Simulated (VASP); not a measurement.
# LiRh (P-6m2) in VASP: a series of runs

Runs on LiRh. Level: PBEsol. Tasks: single point, relaxation of shape and atoms at fixed volume.

Everything below comes from runs of VASP 6.6.1. Logs are shortened: lines on timing, memory, paths and dates and some standing lists are left out, and cuts for length are marked.

**1. Starting point**

Symmetry: P-6m2, No. 187, hexagonal system. Conventional cell: a = 2.640 Å, b = 2.640 Å, c = 4.368 Å, α = 90.00°, β = 90.00°, γ = 120.00°. Around Li (site symmetry -6m2) lie 6 Li at 2.64 Å and 6 Rh at 2.66 Å. Around Rh (site symmetry -6m2) lie 6 Rh at 2.64 Å and 6 Li at 2.66 Å.

The cell comes from a database or a generator and needn't be the stable form of this composition.

**2. Single point, PBEsol, collinear spin, typed start**

Contents of INCAR:

```
PREC     = Accurate       # precision mode
ENCUT    = 520            # plane-wave cutoff, eV
EDIFF    = 1E-6           # SCF threshold, eV
ISMEAR   = -1             # smearing method
SIGMA    = 0.05           # smearing width, eV
LREAL    = F              # projectors in reciprocal space
LASPH    = T              # aspherical terms in the spheres
NELM     = 150            # most SCF steps
ALGO     = Normal         # electronic algorithm
ISIF     = 2              # what is computed and relaxed
LWAVE    = F              # write WAVECAR
LCHARG   = F              # write CHGCAR
ISPIN    = 2              # spin polarisation
MAGMOM   = 0 1            # initial moments
LORBIT   = 11             # projections on sites
LMAXMIX  = 4              # l up to which the mixer works
GGA      = PS             # functional
NBANDS   = 20             # bands
```

Contents of KPOINTS:

```
Automatic mesh
0
Gamma
  16 16 8
```

Contents of POSCAR:

```
LiRh
1.0
    2.6397843896      0.0000000000      0.0000000000
   -1.3198921948      2.2861203419      0.0000000000
    0.0000000000      0.0000000000      4.3677293311
Li Rh
1 1
Direct
    0.0000000000      0.0000000000      0.5000000000
    0.6666666667      0.3333333333      0.0000000000
```

Potentials or basis: VASP PAW PBE potentials, release 64 (Li_sv, Rh_pv).

Run with:

```sh
$ cat potpaw_PBE.64/Li_sv/POTCAR potpaw_PBE.64/Rh_pv/POTCAR > POTCAR
$ mpirun -np 1 vasp_std > vasp.out
```

OUTCAR:

```text
PREC = Accurate
   ENCUT = 520
   EDIFF = 1E-6
   ISMEAR = -1
   LREAL = F
   LASPH = T
   NELM = 150
   ISIF = 2
   ISPIN = 2
   LORBIT = 11
   GGA = PS

 ion  position               nearest neighbor table
   1  0.000  0.000  0.500-   2 2.66   2 2.66   2 2.66   2 2.66   2 2.66   2 2.66
   2  0.667  0.333  0.000-   1 2.66   1 2.66   1 2.66   1 2.66   1 2.66   1 2.66

  LATTYP: Found a hexagonal cell.
 ALAT       =     2.6397843896
 C/A-ratio  =     1.6545780588

  Lattice vectors:

 A1 = (   2.6397843896,   0.0000000000,   0.0000000000)
 A2 = (  -1.3198921948,   2.2861203419,   0.0000000000)
 A3 = (   0.0000000000,   0.0000000000,   4.3677293311)

Analysis of symmetry for initial positions (statically):
=====================================================================
 Subroutine PRICEL returns:
 Original cell was already a primitive cell.

 Routine SETGRP: Setting up the symmetry group for a
 hexagonal supercell.

 Subroutine GETGRP returns: Found 12 space group operations
 (whereof 12 operations were pure point group operations)
 out of a pool of 24 trial point group operations.

The static configuration has the point symmetry D_3h.

Analysis of symmetry for dynamics (positions and initial velocities):
=====================================================================
 Subroutine PRICEL returns:
 Original cell was already a primitive cell.

 Routine SETGRP: Setting up the symmetry group for a
 hexagonal supercell.

 Subroutine GETGRP returns: Found 12 space group operations
 (whereof 12 operations were pure point group operations)
 out of a pool of 24 trial point group operations.

The dynamic configuration has the point symmetry D_3h.

Analysis of structural, dynamic, and magnetic symmetry:
=====================================================================
 Subroutine PRICEL returns:
 Original cell was already a primitive cell.

 Routine SETGRP: Setting up the symmetry group for a
 hexagonal supercell.

 Subroutine GETGRP returns: Found 12 space group operations
 (whereof 12 operations were pure point group operations)
 out of a pool of 24 trial point group operations.

The overall configuration has the point symmetry D_3h.

 Subroutine INISYM returns: Found 12 space group operations
 (whereof 12 operations are pure point group operations),
 and found     1 'primitive' translations

----------------------------------------------------------------------------------------

                                     Primitive cell

  volume of cell :      26.3587

  direct lattice vectors                    reciprocal lattice vectors
     2.639784390  0.000000000  0.000000000     0.378818817  0.218711146  0.000000000
    -1.319892195  2.286120342  0.000000000     0.000000000  0.437422292  0.000000000
     0.000000000  0.000000000  4.367729331     0.000000000  0.000000000  0.228951916

  length of vectors
     2.639784390  2.639784390  4.367729331     0.437422292  0.437422292  0.228951916

  position of ions in fractional coordinates (direct lattice)
     0.000000000  0.000000000  0.500000000
     0.666666667  0.333333333  0.000000000

  ion indices of the primitive-cell ions
   primitive index   ion index
                 1           1
                 2           2

----------------------------------------------------------------------------------------

 KPOINTS: Automatic mesh

Automatic generation of k-mesh.
 Grid dimensions read from file:
 generate k-points for:   16   16    8

 Generating k-lattice:

  Cartesian coordinates                     Fractional coordinates (reciprocal lattice)
     0.023676176  0.013669447  0.000000000     0.062500000  0.000000000  0.000000000
     0.000000000  0.027338893  0.000000000     0.000000000  0.062500000  0.000000000
     0.000000000  0.000000000  0.028618990     0.000000000  0.000000000  0.125000000

  Length of vectors
     0.027338893  0.027338893  0.028618990

  Shift w.r.t. Gamma in fractional coordinates (k-lattice)
     0.000000000  0.000000000  0.000000000

 Subroutine IBZKPT returns following result:
 ===========================================

 Found    150 irreducible k-points:

 Following reciprocal coordinates:
            Coordinates               Weight
  0.000000  0.000000  0.000000      1.000000
  0.062500  0.000000  0.000000      6.000000
  0.125000  0.000000  0.000000      6.000000
  0.187500  0.000000  0.000000      6.000000
  0.250000  0.000000  0.000000      6.000000
  0.312500  0.000000  0.000000      6.000000
[... 16 lines left out ...]
  0.187500  0.187500  0.000000      6.000000
  0.250000  0.187500  0.000000     12.000000
 [... further k-points ...]
   k-points           NKPTS =    150   k-points in BZ     NKDIM =    150   number of bands    NBANDS=     20
   number of dos      NEDOS =    301   number of ions     NIONS =      2
   total plane-waves  NPLWV =  12800
   dimension x,y,z NGX =    20 NGY =   20 NGZ =   32
   dimension x,y,z NGXF=    40 NGYF=   40 NGZF=   64
   ions per type =               1   1
   NGX,Y,Z   is equivalent  to a cutoff of  12.60, 12.60, 12.18 a.u.
   NGXF,Y,Z  is equivalent  to a cutoff of  25.19, 25.19, 24.36 a.u.
 SYSTEM =  unknown system
   PREC   = accura    normal or accurate (medium, high low for compatibility)
   ISTART =      0    job   : 0-new  1-cont  2-samecut
   ICHARG =      2    charge: 1-file 2-atom 10-const
   ISPIN  =      2    spin polarized calculation?
   LNONCOLLINEAR =      F non collinear calculations
   LSORBIT =      F    spin-orbit coupling
   LASPH  =      T    aspherical Exc in radial PAW
   ENCUT  =  520.0 eV  38.22 Ry    6.18 a.u.   4.91  4.91  8.12*2*pi/ulx,y,z
   NELM   =    150;   NELMIN=  2; NELMDL= -5     # of ELM steps
   EDIFF  = 0.1E-05   stopping-criterion for ELM
   LREAL  =      F    real-space projection
   EDIFFG = 0.1E-04   stopping-criterion for IOM
   NSW    =      0    number of steps for IOM
   IBRION =     -1    ionic relax: 0-MD 1-quasi-New 2-CG
   NFREE  =      0    steps in history (QN), initial steepest desc. (CG)
   ISIF   =      2    stress and relaxation
   ISYM   =      2    0-nonsym 1-usesym 2-fastsym
   POTIM  = 0.5000    time-step for ionic-motion
   TEBEG  =    0.0;   TEEND  =   0.0 temperature during run
   PSTRESS=    0.0 pullay stress
   NELECT =      18.0000    total number of electrons
   NUPDOWN=      -1.0000    fix difference up-down
   EMIN   =  10.00;   EMAX   =-10.00  energy-range for DOS
   EFERMI =   0.00;   METHOD = LEGACY
   ISMEAR =    -1;   SIGMA  =   0.05  broadening in eV -4-tet -1-fermi 0-gaus
   EFERMI_NEDOS =   21; number of points for ismear=-14 and -15
   IALGO  =     38    algorithm
   IMIX   =      4    mixing-type and parameters
     AMIX     =   0.40;   BMIX     =  1.00
     AMIX_MAG =   1.60;   BMIX_MAG =  1.00
  volume/ion in A,a.u.               =      13.18        88.94
  Fermi-wavevector in a.u.,A,eV,Ry     =   1.441644  2.724311 28.277482  2.078336
  Thomas-Fermi vector in A             =   2.560253
   LORBIT       =     11    0 simple, 1 ext, 2 COOP (PROOUT), +10 PAW based schemes
   GGA     = PS    functional components
   LHFCALC =     F    Hartree Fock is set to
   AEXX    =    0.0000 exact exchange contribution
   IVDW    =     0    specifies the selected vdW correction
   LEPSILON=     F    determine dielectric tensor
   LRPA    =     F    only Hartree local field effects (RPA)
 spin polarized calculation
  energy-cutoff  :      520.00
  volume of cell :       26.36
 maximum number of plane-waves:       740
 NGX is ok and might be reduce to    20
   NGX =  9   NGY =  9   NGZ = 17

 number of electron      18.0000014 magnetization       0.0014001

 Free energy of the ion-electron system (eV)
  ---------------------------------------------------
  ext. energy  EPLUGINS =         0.00000000
  ---------------------------------------------------
  free energy    TOTEN  =       -10.36336887 eV

  energy without entropy =      -10.34667936  energy(sigma->0) =      -10.35502411

 E-fermi :   6.5556     XC(G=0): -11.4072

 val. band max:        6.5090397500   @ k =   0.3750   0.0625   0.1250
 cond. band min:       6.5572060492   @ k =   0.3750   0.0625   0.2500
 fundamental gap:      0.0481662991
 Fermi energy:         6.5556331594

 spin component 1

 k-point     1 :       0.0000    0.0000    0.0000
  band No.  band energies     occupation
      1     -39.1507      1.00000
      2     -39.1507      1.00000
      3     -39.1230      1.00000
      4     -38.0323      1.00000
      5       0.5159      1.00000
      6       2.8970      1.00000
[... 12 lines left out ...]
     19      29.0483      0.00000
     20      31.6502      0.00000
[... 507 lines left out ...]
 k-point    24 :       0.2500    0.1875    0.0000
  band No.  band energies     occupation
      1     -39.6753      1.00000
      2     -39.3752      1.00000
      3     -39.0363      1.00000
      4     -37.9719      1.00000
      5       2.9316      1.00000
      6       3.4813      1.00000
[... 12 lines left out ...]
     19      27.8070      0.00000
     20      30.8912      0.00000

 [... further k-points ...]

 spin component 2

 k-point     1 :       0.0000    0.0000    0.0000
  band No.  band energies     occupation
      1     -39.1498      1.00000
      2     -39.1498      1.00000
      3     -39.1218      1.00000
      4     -38.0322      1.00000
      5       0.5163      1.00000
      6       2.8973      1.00000
[... 12 lines left out ...]
     19      29.0480      0.00000
     20      31.6622      0.00000
[... 507 lines left out ...]
 k-point    24 :       0.2500    0.1875    0.0000
  band No.  band energies     occupation
      1     -39.6743      1.00000
      2     -39.3742      1.00000
      3     -39.0351      1.00000
      4     -37.9718      1.00000
      5       2.9324      1.00000
      6       3.4823      1.00000
[... 12 lines left out ...]
     19      27.8085      0.00000
     20      30.8910      0.00000

 [... further k-points ...]

------------------------ aborting loop because EDIFF is reached ----------------------------------------

  FORCE on cell =-STRESS in cart. coord.  units (eV):
  Direction    XX          YY          ZZ          XY          YZ          ZX
  --------------------------------------------------------------------------------------
  -------------------------------------------------------------------------------------
  Total       -0.3713833     -0.3713833     -0.3480666      0.0000000     -0.0000000     -0.0000000
  in kB      -22.5740594    -22.5740594    -21.1567843      0.0000000     -0.0000000     -0.0000000
  external PRESSURE =     -22.1016343 kB  Pullay stress =       0.0000000 kB

 VOLUME and BASIS-vectors are now :
 -----------------------------------------------------------------------------
  energy-cutoff  :      520.00
  volume of cell :       26.36
      direct lattice vectors                 reciprocal lattice vectors
     2.639784390  0.000000000  0.000000000     0.378818817  0.218711146  0.000000000
    -1.319892195  2.286120342  0.000000000     0.000000000  0.437422292  0.000000000
     0.000000000  0.000000000  4.367729331     0.000000000  0.000000000  0.228951916

 POSITION                                       TOTAL-FORCE (eV/Angst)
 -----------------------------------------------------------------------------------
      0.00000      0.00000      2.18386         0.000000     -0.000000      0.000000
      1.31989      0.76204      0.00000        -0.000000      0.000000      0.000000
 -----------------------------------------------------------------------------------
    total drift:                                0.000000     -0.000000      0.000000

  FREE ENERGIE OF THE ION-ELECTRON SYSTEM (eV)
  ---------------------------------------------------
  free  energy   TOTEN  =       -10.3633688668 eV

  energy  without entropy=      -10.3466793560  energy(sigma->0) =      -10.35502411

 total charge

# of ion       s       p       d       tot
------------------------------------------
    1        2.039   0.084   0.000   2.124
    2        0.442   6.227   7.137  13.806
--------------------------------------------------
tot          2.481   6.312   7.137  15.930

 magnetization (x)

# of ion       s       p       d       tot
------------------------------------------
    1       -0.000  -0.000   0.000  -0.000
    2        0.000   0.000   0.001   0.001
--------------------------------------------------
tot          0.000  -0.000   0.001   0.001
```

Run time: 86 s. Hardware: 1 thread of AMD EPYC 7R43 (Zen 3), shared host; peak memory 0.2 GiB.

Results:

```
Free energy                                           : -10.3634 eV
Band gap on the k mesh                                : none (metal or under the smearing width)
Net moment                                            : 0.00 μB per cell
Valence electrons inside the program's atomic spheres : Li 2.12; Rh 13.81
```

Caveat: the cutoff is under 1.25 times the usual one of these potentials, so pressure, stress and relaxed cells hold a basis-set (Pulay) error; the PAW data sets were made with another functional, which shifts forces and pressure a little.

(Part 1 of 2 ends here.)
